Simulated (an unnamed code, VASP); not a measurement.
# Cross-check of Si3Ru4 (Pnma) between VASP and the unnamed code, part 3 of 3

Wanted: the spread between two codes on one cell, functional and k mesh. Of the first pair: The structure shown is the start of the unnamed-code relaxation below; VASP solves that cell, so the two are compared at the walk's first step.

VASP 6.6.1 and the unnamed code.

So far. Step 3 (VASP: single point, PBEsol, start cell, pair 1): The run ends at a pressure of -2.83 GPa, with forces up to 0.071 eV/Å.

### 6. VASP: single point, PBEsol, relaxed cell, pair 2

Level of this step: PBEsol; plane waves and PAW (Si, Ru_pv) (VASP).

The same cell, functional, mesh and smearing now go to VASP, with its own data sets.

The input, INCAR:

```
SYSTEM = Si3Ru4
PREC = Accurate
ENCUT = 500
EDIFF = 1E-06
NELM = 120
ISMEAR = -1
SIGMA = 0.05
LREAL = .FALSE.
ALGO = Normal
GGA = PS
NBANDS = 160
LASPH = .TRUE.
LORBIT = 11
LWAVE = .FALSE.
LCHARG = .FALSE.
ISIF = 2
GGA_COMPAT = .FALSE.
KPAR = 4
```

The input, POSCAR:

```
Si3Ru4
1.0
    5.1549786893      0.0000000000      0.0000000000
    0.0000000000      4.0075277541      0.0000000000
    0.0000000000      0.0000000000     17.0838298007
Si Ru
12 16
Direct
    0.4955657310      0.7500000000      0.1036457571
    0.5044342690      0.2500000000      0.8963542429
    0.9955657310      0.7500000000      0.3963542429
    0.0044342690      0.2500000000      0.6036457571
    0.3475329358      0.7500000000      0.5339942621
    0.6524670642      0.2500000000      0.4660057379
    0.8475329358      0.7500000000      0.9660057379
    0.1524670642      0.2500000000      0.0339942621
    0.1274078695      0.7500000000      0.8108131290
    0.8725921305      0.2500000000      0.1891868710
    0.6274078695      0.7500000000      0.6891868710
    0.3725921305      0.2500000000      0.3108131290
    0.1534858464      0.7500000000      0.2639258406
    0.8465141536      0.2500000000      0.7360741594
    0.6534858464      0.7500000000      0.2360741594
    0.3465141536      0.2500000000      0.7639258406
    0.4911452863      0.7500000000      0.3931071505
    0.5088547137      0.2500000000      0.6068928495
    0.9911452863      0.7500000000      0.1068928495
    0.0088547137      0.2500000000      0.8931071505
    0.3268049509      0.7500000000      0.9701609735
    0.6731950491      0.2500000000      0.0298390265
    0.8268049509      0.7500000000      0.5298390265
    0.1731950491      0.2500000000      0.4701609735
    0.1594560633      0.7500000000      0.6645410864
    0.8405439367      0.2500000000      0.3354589136
    0.6594560633      0.7500000000      0.8354589136
    0.3405439367      0.2500000000      0.1645410864
```

The input, KPOINTS:

```
Automatic mesh
0
Gamma
8 10 3
0 0 0
```

Potentials, in the order of the species: Si and Ru_pv (PBE family, release 64).

The run is started by

```bash
> mpirun -np 4 vasp_std
```

What it wrote:

```text
[banner, memory and clock lines left out]
running    4 mpi-ranks, on    1 nodes
[...]
[... a notice as in an earlier step ...]

 [... a notice as in an earlier step ...]

 LDA part: xc-table for (Slater+PW92), standard interpolation
 POSCAR, INCAR and KPOINTS ok, starting setup
[...]
entering main loop
       N       E                     dE             d eps       ncg     rms          rms(c)
DAV:   1     0.312707910767E+04    0.31271E+04   -0.15039E+05 19992   0.172E+03
DAV:   2    -0.734321313652E+02   -0.32005E+04   -0.31038E+04 19808   0.533E+02
DAV:   3    -0.256041281870E+03   -0.18261E+03   -0.17406E+03 23832   0.114E+02
DAV:   4    -0.261801313743E+03   -0.57600E+01   -0.56893E+01 22336   0.175E+01
[...]
DAV:  16    -0.248435218507E+03    0.50666E-05   -0.17784E-05 19448   0.204E-02    0.147E-02
DAV:  17    -0.248435216024E+03    0.24830E-05   -0.61676E-06 19032   0.134E-02    0.264E-03
DAV:  18    -0.248435215920E+03    0.10360E-06   -0.40528E-07 10824   0.251E-03
   1 F= -.24843522E+03 E0= -.24838504E+03  d E =-.100343E+00
```

Hardware: 4 MPI ranks of AMD EPYC 7R43 (Zen 3), shared host.

OUTCAR, selected parts (step 6):

```text
  Total        0.2143007      0.4624657      0.4353212      0.0000000      0.0000000      0.0000000
  in kB        0.9728492      2.0994304      1.9762040      0.0000000      0.0000000      0.0000000
  external PRESSURE =       1.6828279 kB  Pullay stress =       0.0000000 kB

 POSITION                                       TOTAL-FORCE (eV/Angst)
 -----------------------------------------------------------------------------------
      2.55463      3.00565      1.77067         0.005629     -0.000000     -0.003999
      2.60035      1.00188     15.31316        -0.005629     -0.000000      0.003999
      5.13212      3.00565      6.77125         0.005629     -0.000000      0.003999
      0.02286      1.00188     10.31258        -0.005629     -0.000000     -0.003999
      1.79152      3.00565      9.12267        -0.002624     -0.000000     -0.000885
      3.36345      1.00188      7.96116         0.002624     -0.000000      0.000885
      4.36901      3.00565     16.50308        -0.002624     -0.000000      0.000885
      0.78596      1.00188      0.58075         0.002624     -0.000000     -0.000885
      0.65678      3.00565     13.85179         0.000937     -0.000000      0.001553
      4.49819      1.00188      3.23204        -0.000937     -0.000000     -0.001553
      3.23427      3.00565     11.77395         0.000937     -0.000000     -0.001553
      1.92070      1.00188      5.30988        -0.000937     -0.000000      0.001553
      0.79122      3.00565      4.50886        -0.002851      0.000000     -0.017967
      4.36376      1.00188     12.57497         0.002851     -0.000000      0.017967
[...]
-----------------------------------------------------------------------------------
    total drift:                                0.000000     -0.000000     -0.000000

  FREE ENERGIE OF THE ION-ELECTRON SYSTEM (eV)
  ---------------------------------------------------
  free  energy   TOTEN  =      -248.4352159204 eV

  energy  without entropy=     -248.3348730657  energy(sigma->0) =     -248.38504449

[... 2 further parts left out ...]
[key lines of the parts left out:]
E-fermi :  12.7569
```

The run ends at a pressure of 0.17 GPa, with forces up to 0.021 eV/Å.

### 7. Side by side

What differs besides the data sets and the points named for the pairs above, as far as they apply: the data sets hold 304 valence electrons in the unnamed code (on its PAW soft_1 files) and 272 in VASP; the cutoff is 420 eV in the unnamed code and 500 eV in VASP; the unnamed code's pressure holds a Pulay correction, VASP's none. Total energies have different zeros and are not compared.

Both answers:

| quantity | unnamed code | VASP | difference |
| --- | --- | --- | --- |
| pressure (GPa) | 0.00 | 0.17 | -0.17 |

The largest component of a force difference here is 19 meV/Å.

### 8. Summary of results

```
r.m.s. force difference (single point, PBEsol, start cell, pair 1)   : 7.2 meV/Å
difference in pressure (single point, PBEsol, relaxed cell, pair 2)  : -0.17 GPa
r.m.s. force difference (single point, PBEsol, relaxed cell, pair 2) : 7.1 meV/Å
```

What this shows: The r.m.s. force difference is 7.2 meV/Å (single point, PBEsol, start cell, pair 1), within the 12 meV/Å picked in this series as the mark of a large difference. The data sets hold unlike numbers of valence electrons (304 in the unnamed code and 272 in VASP), so part of the differences may come from the potentials. Such differences can come from data sets, numerical settings and the points named under the comparisons, not from the functional's error against experiment.

[Lines on the potential files, build, host, timing and source positions are cut from VASP's logs without a mark.]

[Logs are printed without paths, hosts, clocks, repeated set-up lines and the standing remarks that a program may print on its own settings, such as how far it seeks lower states.]

[Hosts, paths, dates, database ids (printed as entryN), source tags and the programs' standing remarks are cut or masked in the printed files.]

[VASP runs that did not converge can be left out without a line of their own.]
